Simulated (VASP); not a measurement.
# InGaCuAgTe4 (I-4) in VASP: single point with LDA

Aim: the single point of InGaCuAgTe4 with LDA.

Everything below comes from runs of VASP 6.6.1. Logs are shortened: lines on timing, memory, paths and dates and some standing lists are left out, and cuts for length are marked.

### 1 The cell of the first run

The structure is tetragonal, space group I-4 (No. 82). Conventional cell: a = 6.151 Å, b = 6.151 Å, c = 12.149 Å, α = 90.00°, β = 90.00°, γ = 90.00°. Within 3.7 Å of In (site symmetry -4) lie 4 Te at 2.79 Å. Within 3.5 Å of Ga (site symmetry -4) lie 4 Te at 2.62 Å. Cu (site symmetry -4) has 4 Te at 2.52 Å within 3.3 Å. Ag (site symmetry -4) has 4 Te at 2.70 Å within 3.6 Å. Te (site symmetry 1) has 1 Cu at 2.52 Å and 1 Ga at 2.62 Å and 1 Ag at 2.70 Å and 1 In at 2.79 Å within 3.3 Å.

### 2 Single point, LDA

INCAR

```
  PREC = Accurate
  ENCUT = 520
  EDIFF = 1E-7
  ISMEAR = 0
  SIGMA = 0.1
  LREAL = False
  LASPH = True
  NELM = 100
  ALGO = Normal
  ISIF = 2
  LWAVE = False
  LCHARG = True
  GGA = CA
  LELF = True
  LVHAR = True
  NBANDS = 46
```

KPOINTS

```
Automatic mesh
0
Gamma
  8 8 8
```

POSCAR

```
InGaCuAgTe4
1.0
   -3.0754732696      3.0754732696      6.0745431665
    3.0754732696     -3.0754732696      6.0745431665
    3.0754732696      3.0754732696     -6.0745431665
In Ga Cu Ag Te
1 1 1 1 4
Direct
    0.5000000000      0.5000000000      0.0000000000
    0.7500000000      0.2500000000      0.5000000000
    0.0000000000      0.0000000000      0.0000000000
    0.2500000000      0.7500000000      0.5000000000
    0.1004579979      0.1125080223      0.4622617151
    0.6502463072      0.6381962829      0.5377382849
    0.3618037171      0.8995420021      0.0120500244
    0.8874919777      0.3497536928      0.9879499756
```

Potentials or basis: VASP PAW LDA potentials, release 64 (In_d, Ga_d, Cu, Ag, Te).

Launch:

```console
$ cat potpaw_LDA.64/In_d/POTCAR potpaw_LDA.64/Ga_d/POTCAR potpaw_LDA.64/Cu/POTCAR potpaw_LDA.64/Ag/POTCAR potpaw_LDA.64/Te/POTCAR > POTCAR
$ mpirun -np 1 vasp_std > vasp.out
```

OUTCAR:

```text
PREC = Accurate
   ENCUT = 520
   EDIFF = 1E-7
   ISMEAR = 0
   LREAL = False
   LASPH = True
   NELM = 100
   ISIF = 2
   GGA = CA

 ion  position               nearest neighbor table
   1  0.500  0.500  0.000-   6 2.79   8 2.79   5 2.79   7 2.79
   2  0.750  0.250  0.500-   5 2.62   8 2.62   7 2.62   6 2.62
   3  0.000  0.000  0.000-   7 2.52   6 2.52   5 2.52   8 2.52
   4  0.250  0.750  0.500-   6 2.70   5 2.70   8 2.70   7 2.70
   5  0.100  0.113  0.462-   3 2.52   2 2.62   4 2.70   1 2.79
   6  0.650  0.638  0.538-   3 2.52   2 2.62   4 2.70   1 2.79
   7  0.362  0.900  0.012-   3 2.52   2 2.62   4 2.70   1 2.79
   8  0.887  0.350  0.988-   3 2.52   2 2.62   4 2.70   1 2.79

  LATTYP: Found a body centered tetragonal cell.
 ALAT       =     6.1509465392
 C/A-ratio  =     1.9751571983

  Lattice vectors:

 A1 = (  -3.0754732696,   3.0754732696,   6.0745431665)
 A2 = (   3.0754732696,  -3.0754732696,   6.0745431665)
 A3 = (   3.0754732696,   3.0754732696,  -6.0745431665)

Analysis of symmetry for initial positions (statically):
=====================================================================
 Subroutine PRICEL returns:
 Original cell was already a primitive cell.

 Routine SETGRP: Setting up the symmetry group for a
 body centered tetragonal supercell.

 Subroutine GETGRP returns: Found  4 space group operations
 (whereof  4 operations were pure point group operations)
 out of a pool of 16 trial point group operations.

The static configuration has the point symmetry S_4 .

Analysis of symmetry for dynamics (positions and initial velocities):
=====================================================================
 Subroutine PRICEL returns:
 Original cell was already a primitive cell.

 Routine SETGRP: Setting up the symmetry group for a
 body centered tetragonal supercell.

 Subroutine GETGRP returns: Found  4 space group operations
 (whereof  4 operations were pure point group operations)
 out of a pool of 16 trial point group operations.

The dynamic configuration has the point symmetry S_4 .

 Subroutine INISYM returns: Found  4 space group operations
 (whereof  4 operations are pure point group operations),
 and found     1 'primitive' translations

----------------------------------------------------------------------------------------

                                     Primitive cell

  volume of cell :     229.8251

  direct lattice vectors                    reciprocal lattice vectors
    -3.075473270  3.075473270  6.074543166     0.000000000  0.162576604  0.082310716
     3.075473270 -3.075473270  6.074543166     0.162576604  0.000000000  0.082310716
     3.075473270  3.075473270 -6.074543166     0.162576604  0.162576604  0.000000000

  length of vectors
     7.471087360  7.471087360  7.471087360     0.182225701  0.182225701  0.229918038

  position of ions in fractional coordinates (direct lattice)
     0.500000000  0.500000000  0.000000000
     0.750000000  0.250000000  0.500000000
     0.000000000  0.000000000  0.000000000
     0.250000000  0.750000000  0.500000000
     0.100457998  0.112508022  0.462261715
     0.650246307  0.638196283  0.537738285
     0.361803717  0.899542002  0.012050024
     0.887491978  0.349753693  0.987949976

  ion indices of the primitive-cell ions
   primitive index   ion index
                 1           1
                 2           2
                 3           3
                 4           4
                 5           5
                 6           6
                 7           7
                 8           8

----------------------------------------------------------------------------------------

 KPOINTS: Automatic mesh

Automatic generation of k-mesh.
 Grid dimensions read from file:
 generate k-points for:    8    8    8

 Generating k-lattice:

  Cartesian coordinates                     Fractional coordinates (reciprocal lattice)
     0.000000000  0.020322076  0.010288840     0.125000000  0.000000000 -0.000000000
     0.020322076  0.000000000  0.010288840     0.000000000  0.125000000 -0.000000000
     0.020322076  0.020322076  0.000000000     0.000000000  0.000000000  0.125000000

  Length of vectors
     0.022778213  0.022778213  0.028739755

  Shift w.r.t. Gamma in fractional coordinates (k-lattice)
     0.000000000  0.000000000  0.000000000

 Subroutine IBZKPT returns following result:
 ===========================================

 Found     78 irreducible k-points:

 Following reciprocal coordinates:
            Coordinates               Weight
  0.000000  0.000000  0.000000      1.000000
  0.125000  0.000000  0.000000      8.000000
  0.250000  0.000000  0.000000      8.000000
  0.375000  0.000000  0.000000      8.000000
  0.500000  0.000000  0.000000      4.000000
  0.125000  0.125000  0.000000      8.000000
[... 16 lines left out ...]
 -0.375000  0.250000  0.000000      8.000000
  0.375000 -0.250000 -0.125000      8.000000
 [... further k-points ...]
   k-points           NKPTS =     78   k-points in BZ     NKDIM =     78   number of bands    NBANDS=     46
   number of dos      NEDOS =    301   number of ions     NIONS =      8
   total plane-waves  NPLWV = 175616
   dimension x,y,z NGX =    56 NGY =   56 NGZ =   56
   dimension x,y,z NGXF=   112 NGYF=  112 NGZF=  112
   ions per type =               1   1   1   1   4
   NGX,Y,Z   is equivalent  to a cutoff of  12.46, 12.46, 12.46 a.u.
   NGXF,Y,Z  is equivalent  to a cutoff of  24.92, 24.92, 24.92 a.u.
 SYSTEM =  unknown system
   PREC   = accura    normal or accurate (medium, high low for compatibility)
   ISTART =      0    job   : 0-new  1-cont  2-samecut
   ICHARG =      2    charge: 1-file 2-atom 10-const
   ISPIN  =      1    spin polarized calculation?
   LNONCOLLINEAR =      F non collinear calculations
   LSORBIT =      F    spin-orbit coupling
   LASPH  =      T    aspherical Exc in radial PAW
   ENCUT  =  520.0 eV  38.22 Ry    6.18 a.u.  13.89 13.89 13.89*2*pi/ulx,y,z
   NELM   =    100;   NELMIN=  2; NELMDL= -5     # of ELM steps
   EDIFF  = 0.1E-06   stopping-criterion for ELM
   LREAL  =      F    real-space projection
   EDIFFG = 0.1E-05   stopping-criterion for IOM
   NSW    =      0    number of steps for IOM
   IBRION =     -1    ionic relax: 0-MD 1-quasi-New 2-CG
   NFREE  =      0    steps in history (QN), initial steepest desc. (CG)
   ISIF   =      2    stress and relaxation
   ISYM   =      2    0-nonsym 1-usesym 2-fastsym
   POTIM  = 0.5000    time-step for ionic-motion
   TEBEG  =    0.0;   TEEND  =   0.0 temperature during run
   PSTRESS=    0.0 pullay stress
   NELECT =      72.0000    total number of electrons
   NUPDOWN=      -1.0000    fix difference up-down
   EMIN   =  10.00;   EMAX   =-10.00  energy-range for DOS
   EFERMI =   0.00;   METHOD = LEGACY
   ISMEAR =     0;   SIGMA  =   0.10  broadening in eV -4-tet -1-fermi 0-gaus
   EFERMI_NEDOS =   21; number of points for ismear=-14 and -15
   IALGO  =     38    algorithm
   IMIX   =      4    mixing-type and parameters
     AMIX     =   0.40;   BMIX     =  1.00
     AMIX_MAG =   1.60;   BMIX_MAG =  1.00
  volume/ion in A,a.u.               =      28.73       193.87
  Fermi-wavevector in a.u.,A,eV,Ry     =   1.111868  2.101125 16.820203  1.236250
  Thomas-Fermi vector in A             =   2.248436
   LORBIT       =      0    0 simple, 1 ext, 2 COOP (PROOUT), +10 PAW based schemes
   GGA     = CA    functional components
   LHFCALC =     F    Hartree Fock is set to
   AEXX    =    0.0000 exact exchange contribution
   IVDW    =     0    specifies the selected vdW correction
   LEPSILON=     F    determine dielectric tensor
   LRPA    =     F    only Hartree local field effects (RPA)
 non-spin polarized calculation
 Gauss-broadening in eV      SIGMA  =   0.10
  energy-cutoff  :      520.00
  volume of cell :      229.83
 maximum number of plane-waves:      6242
   NGX = 27   NGY = 27   NGZ = 27

 number of electron      72.0000013 magnetization

 Free energy of the ion-electron system (eV)
  ---------------------------------------------------
  ext. energy  EPLUGINS =         0.00000000
  ---------------------------------------------------
  free energy    TOTEN  =       -32.28531185 eV

  energy without entropy =      -32.28517858  energy(sigma->0) =      -32.28524521

 E-fermi :   5.3308     XC(G=0):  -9.5107

 val. band max:        5.2247204373   @ k =   0.0000   0.0000   0.0000
 cond. band min:       5.4137068162   @ k =   0.0000   0.0000   0.0000
 fundamental gap:      0.1889863789
 Fermi energy:         5.3307896018

 k-point     1 :       0.0000    0.0000    0.0000
  band No.  band energies     occupation
      1     -10.2537      2.00000
      2     -10.2503      2.00000
      3     -10.2503      2.00000
      4     -10.1884      2.00000
      5     -10.1790      2.00000
      6      -9.7632      2.00000
[... 38 lines left out ...]
     45       9.5143      0.00000
     46       9.8647      0.00000

 k-point     2 :       0.1250    0.0000    0.0000
  band No.  band energies     occupation
      1     -10.2537      2.00000
      2     -10.2505      2.00000
      3     -10.2502      2.00000
      4     -10.1884      2.00000
      5     -10.1790      2.00000
      6      -9.7636      2.00000
[... 38 lines left out ...]
     45       9.5024      0.00000
     46       9.9537      0.00000

 k-point     3 :       0.2500    0.0000    0.0000
  band No.  band energies     occupation
      1     -10.2538      2.00000
      2     -10.2509      2.00000
      3     -10.2501      2.00000
      4     -10.1883      2.00000
      5     -10.1789      2.00000
      6      -9.7646      2.00000
[... 1018 lines left out ...]
     45      10.1247      0.00000
     46      10.2777      0.00000

 k-point    24 :       0.3750   -0.2500   -0.1250
  band No.  band energies     occupation
      1     -10.2544      2.00000
      2     -10.2514      2.00000
      3     -10.2499      2.00000
      4     -10.1881      2.00000
      5     -10.1788      2.00000
      6      -9.7663      2.00000
[... 38 lines left out ...]
     45       9.9152      0.00000
     46      10.3920      0.00000

 [... further k-points ...]

------------------------ aborting loop because EDIFF is reached ----------------------------------------

  FORCE on cell =-STRESS in cart. coord.  units (eV):
  Direction    XX          YY          ZZ          XY          YZ          ZX
  --------------------------------------------------------------------------------------
  -------------------------------------------------------------------------------------
  Total        0.1610922      0.1610922      0.1518419     -0.0000000      0.0000000      0.0000000
  in kB        1.1230199      1.1230199      1.0585336     -0.0000000      0.0000000      0.0000000
  external PRESSURE =       1.1015245 kB  Pullay stress =       0.0000000 kB

 VOLUME and BASIS-vectors are now :
 -----------------------------------------------------------------------------
  energy-cutoff  :      520.00
  volume of cell :      229.83
      direct lattice vectors                 reciprocal lattice vectors
    -3.075473270  3.075473270  6.074543166     0.000000000  0.162576604  0.082310716
     3.075473270 -3.075473270  6.074543166     0.162576604  0.000000000  0.082310716
     3.075473270  3.075473270 -6.074543166     0.162576604  0.162576604  0.000000000

 POSITION                                       TOTAL-FORCE (eV/Angst)
 -----------------------------------------------------------------------------------
      0.00000      0.00000      6.07454         0.000000      0.000000      0.000000
      0.00000      3.07547      3.03727        -0.000000     -0.000000      0.000000
      0.00000      0.00000      0.00000         0.000000      0.000000      0.000000
      3.07547      0.00000      3.03727         0.000000      0.000000      0.000000
      1.45873      1.38461     -1.51436        -0.000248      0.008471     -0.004823
      1.61674      1.69086      4.56019         0.000248     -0.008471     -0.004823
      1.69086     -1.61674      7.58890        -0.008471     -0.000248      0.004823
      1.38461      4.69221      1.51436         0.008471      0.000248      0.004823
 -----------------------------------------------------------------------------------
    total drift:                                0.000004      0.000004      0.000004

  FREE ENERGIE OF THE ION-ELECTRON SYSTEM (eV)
  ---------------------------------------------------
  free  energy   TOTEN  =       -32.2853118450 eV

  energy  without entropy=      -32.2851785834  energy(sigma->0) =      -32.28524521
```

It took 19 min on 1 thread of AMD EPYC 9R45 (Zen 5), shared host; peak memory 0.96 GiB.

Results:

| Quantity | Value |
| --- | --- |
| Free energy | -32.2853 eV |
| Pressure | 0.1 GPa |
| Largest force | 0.010 eV/Å |
| Band gap on the k mesh | 0.19 eV |

Forces on the atoms (eV/Å):
```
In   0.000  0.000  0.000
Ga   0.000  0.000  0.000
Cu   0.000  0.000  0.000
Ag   0.000  0.000  0.000
Te   0.000  0.008 -0.005
Te   0.000 -0.008 -0.005
Te  -0.008  0.000  0.005
Te   0.008  0.000  0.005
```

Caveat: semilocal functionals underestimate gaps, and a narrow one can read as zero; spin-orbit coupling is left out, which moves the levels of the heavy elements.
